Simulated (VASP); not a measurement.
# CaF2 (Fluorite): F into a neighbouring F vacancy, part 6 of 6

Aim: the barrier for one hop in CaF2 (Fluorite): F into a neighbouring F vacancy. The start is a cell from a database of measured crystal structures.

VASP 6.6.1; PBEsol; plane waves and PAW (Ca_pv, F).

So far. Step 3 (Relax the start): The run ended after 12 ionic steps, 1.248 eV below its first step, once the forces on the free atoms met EDIFFG = -0.05. Step 4 (Relax the end): The run ended after 12 ionic steps, 1.326 eV below its first step, once the forces on the free atoms met EDIFFG = -0.05.

### 5. Nudged elastic band (continued)

Parts of OUTCAR (step 5):

```text
NELECT = 256

 ion  position               nearest neighbor table
   1  0.001  0.001  0.000-  24 2.32  23 2.32  26 2.33  17 2.34  20 2.34  21 2.35  30 2.45  27 2.46
                             2 3.76   7 3.80   3 3.80   4 3.80   8 3.82   5 3.82  10 3.83  10 3.83
   2  0.001  0.001  0.328-  22 2.26  24 2.29  15 2.31  21 2.31  18 2.31  31 2.45  28 2.45  25 2.91
                             1 3.76   7 3.77   4 3.77   8 3.79   5 3.79  11 3.83  11 3.83   6 3.85
   3  0.998  0.998  0.672-  26 2.31  32 2.31  29 2.31  16 2.32  19 2.32  22 2.37  23 2.44  25 2.91
                             1 3.80   6 3.82   9 3.82   7 3.82   4 3.82  12 3.83  12 3.83   9 3.84
   4  0.999  0.496  0.002-  23 2.32  24 2.32  14 2.35  29 2.35  20 2.35  18 2.37  27 2.45  33 2.46
                             2 3.77   1 3.80   7 3.80  12 3.81   3 3.82   5 3.82  10 3.83  11 3.83
   5  0.984  0.508  0.336-  25 2.07  34 2.26  28 2.27  21 2.29  27 2.29  18 2.29  19 2.30   8 3.65
                            11 3.69   2 3.79  12 3.79   6 3.80   1 3.82   4 3.82   2 3.87   3 3.88
   6  0.004  0.499  0.664-  13 2.32  35 2.33  20 2.34  26 2.35  29 2.36  19 2.38  28 2.42  22 2.42
                            10 3.75  11 3.78   9 3.79  12 3.80   5 3.80   3 3.82   1 3.83   3 3.84
   7  0.496  0.999  0.002-  23 2.32  24 2.32  17 2.35  32 2.35  14 2.35  15 2.37  30 2.46  33 2.46
                             2 3.77   1 3.80   4 3.80  12 3.81   3 3.82   8 3.83  10 3.83  11 3.83
   8  0.508  0.985  0.336-  25 2.07  34 2.26  31 2.27  21 2.29  30 2.29  15 2.29  16 2.30   5 3.65
                            11 3.69  12 3.79   2 3.79   9 3.80   1 3.82   7 3.83   2 3.87   3 3.88
   9  0.499  0.004  0.664-  13 2.32  35 2.33  17 2.35  26 2.35  32 2.35  16 2.38  31 2.42  22 2.42
                            10 3.75  11 3.78   6 3.79   8 3.80  12 3.80   3 3.82   1 3.83   3 3.84
  10  0.507  0.507  0.986-  27 2.30  30 2.30  35 2.30  33 2.31  17 2.31  20 2.31  14 2.31  12 3.70
                             6 3.75   9 3.75   7 3.83   4 3.83   1 3.83   1 3.83   4 3.83   7 3.84
  11  0.503  0.503  0.339-  34 2.26  33 2.27  28 2.28  31 2.28  13 2.31  15 2.35  18 2.35   5 3.69
                             8 3.69  12 3.76   9 3.78   6 3.78   2 3.83   2 3.83   7 3.83   4 3.83
  12  0.496  0.497  0.670-  14 2.30  13 2.32  35 2.34  34 2.34  29 2.36  32 2.36  16 2.38  19 2.38
                            10 3.70  11 3.76   8 3.79   5 3.79   6 3.80   9 3.80   4 3.81   7 3.81
  13  0.375  0.375  0.585-  11 2.31   6 2.32   9 2.32  12 2.32
[...]
34  0.623  0.623  0.421-   5 2.26   8 2.26  11 2.26  12 2.34
  35  0.631  0.631  0.740-  10 2.30   9 2.33   6 2.33  12 2.34

  tangential force (eV/A)        -0.399332
  left and right image   0.614665  0.613394 A

  tangential force (eV/A)        -0.392901
  left and right image   0.617836  0.615949 A

 E-fermi :  -0.5414

 k-point     1 :       0.0000    0.0000    0.0000
  band No.  band energies     occupation
    ...
    124      -1.0721      2.00000
    125      -1.0637      2.00000
    126      -1.0286      2.00000
    127      -0.9698      2.00000
    128      -0.8353      2.00000
    129       5.9849      0.00000
    130       7.2855      0.00000
    131       7.4418      0.00000
    132       7.4520      0.00000
    133       7.5248      0.00000
    ...

 POSITION                                       TOTAL-FORCE (eV/Angst)
 -----------------------------------------------------------------------------------
     -0.00125     -0.00303      0.02949         0.013120      0.012718      0.003461
      2.66585      2.66469      0.04975         0.021617      0.020840      0.050530
     10.88013     10.87777     10.80512        -0.029288     -0.028566      0.054283
      2.71230      5.43300      8.09689        -0.002092     -0.018005      0.013654
      5.52081      8.02521      8.10587        -0.011218      0.024640     -0.012308
      8.09079      5.40376      2.73069         0.004123     -0.001278      0.010725
      5.43494      2.71052      8.09704        -0.019170     -0.002653      0.012939
      8.02653      5.51952      8.10599         0.025907     -0.012350     -0.012618
      5.40614      8.08839      2.73052        -0.002511      0.004816      0.011118
     10.72651     10.72467      5.51290        -0.005904     -0.006349     -0.002651
      5.49127      5.48999      5.44560         0.007115      0.006594      0.028409
      8.13516      8.13273      5.37190         0.000802      0.001844      0.017691
      6.78696      6.78461      4.05119        -0.004790     -0.004263      0.026205
      9.46300      9.46142      4.06532         0.001822      0.000339      0.013403
      6.80248      4.08930      6.75347        -0.035337      0.003359      0.036181
      9.46466      6.73615      6.73046         0.009498      0.015294      0.020168
     12.15871      9.45958      6.79336         0.001926     -0.012419      0.002854
      4.09057      6.80109      6.75307         0.003900     -0.035047      0.037613
      6.73853      9.46291      6.73049         0.014795      0.008257      0.021391
      9.46160     12.15680      6.79339        -0.013253      0.001220      0.002853
      6.76579      6.76451      9.52847         0.014243      0.013902     -0.022947
      9.43161      9.42992      9.67238        -0.008022     -0.008369     -0.004281
     12.24933     12.24719      9.39235         0.014497      0.015023     -0.003616
      1.34389      1.34221      1.37114         0.016417      0.016196      0.016584
[...]
-----------------------------------------------------------------------------------
    total drift:                                0.006688      0.005680     -0.026316

  FREE ENERGIE OF THE ION-ELECTRON SYSTEM (eV)
  ---------------------------------------------------
  free  energy   TOTEN  =      -212.2236099391 eV

  energy  without entropy=     -212.2236099391  energy(sigma->0) =     -212.22360994

  tangential force (eV/A)        -0.388982
  left and right image   0.621457  0.619134 A

[... 6 parts as in an earlier step ...]

[... 5 further parts left out ...]
```

The path, image by image:

```tsv
image	path (A)	energy (eV)	F25: x, y, z (Å)
0	0.000	0.0000	4.063, 4.063, 1.580
1	0.621	0.1787	4.057, 4.056, 2.122
2	1.241	0.3312	4.061, 4.059, 2.704
3	1.860	0.1778	4.066, 4.064, 3.285
4	2.481	0.0003	4.059, 4.059, 3.826
```

This step gave:

```yaml
electronic_cycles: 77
path_length: 2.481 Å
barrier: 0.3312 eV
barrier_in_the_reverse_direction: 0.3308 eV
barrier_from_a_spline_through_the_images: 0.3312 eV
reaction_energy: 3.31e-4 eV
```

What the program prints for this run, and its count of cycles, belong to image 1; the force that counts for the threshold is the band's, across the path.

### 6. Results

```yaml
hop: F into a neighbouring F vacancy
barrier: 0.331 eV
barrier_in_the_reverse_direction: 0.331 eV
barrier_from_a_spline_through_the_images: 0.331 eV
reaction_energy: 3.3e-4 eV
path_length: 2.48 Å
```

What this shows: The barrier is 0.33 eV forwards and 0.33 eV backwards. With an attempt frequency of 10¹³ per second, taken as a typical value, this barrier gives about 10^7 hops a second at 300 K. Both ends are alike and an image sits at the midpoint, which is the saddle if the path is symmetric. The band met its force threshold after 9 steps. Cell and mesh are small and were not tested. The band started on a straight line, so other routes may lie lower.

Measured cost of this study's runs, whether or not they are used above (VASP, PBEsol), all on 6 MPI ranks of AMD EPYC 9R14 (Zen 4), shared host:

| run | formula | atoms | charge | k-mesh | cutoff | runs | wall time |
| --- | --- | --- | --- | --- | --- | --- | --- |
| cell relaxation | CaF2 | 3 | 0 | 6×6×6 | 520 eV | 1 | 10 s |
| relaxation of atoms | Ca12F23 | 35 | +1 | 2×2×1 | 400 eV | 2 | 5.3 min each |
| nudged elastic band | Ca12F23 | 35 | +1 | 2×2×1 | 400 eV | 1 | 9.3 min |

[Lines on the potential files, build, host, timing and source positions are cut from VASP's logs without a mark.]

[Logs are printed without paths, hosts, clocks, repeated set-up lines and the standing remarks that a program may print on its own settings, such as how far it seeks lower states.]

[Hosts, paths, dates, database ids (printed as entryN), source tags and the programs' standing remarks are cut or masked in the printed files.]

[Runs that stopped without an error message from VASP are left out.]
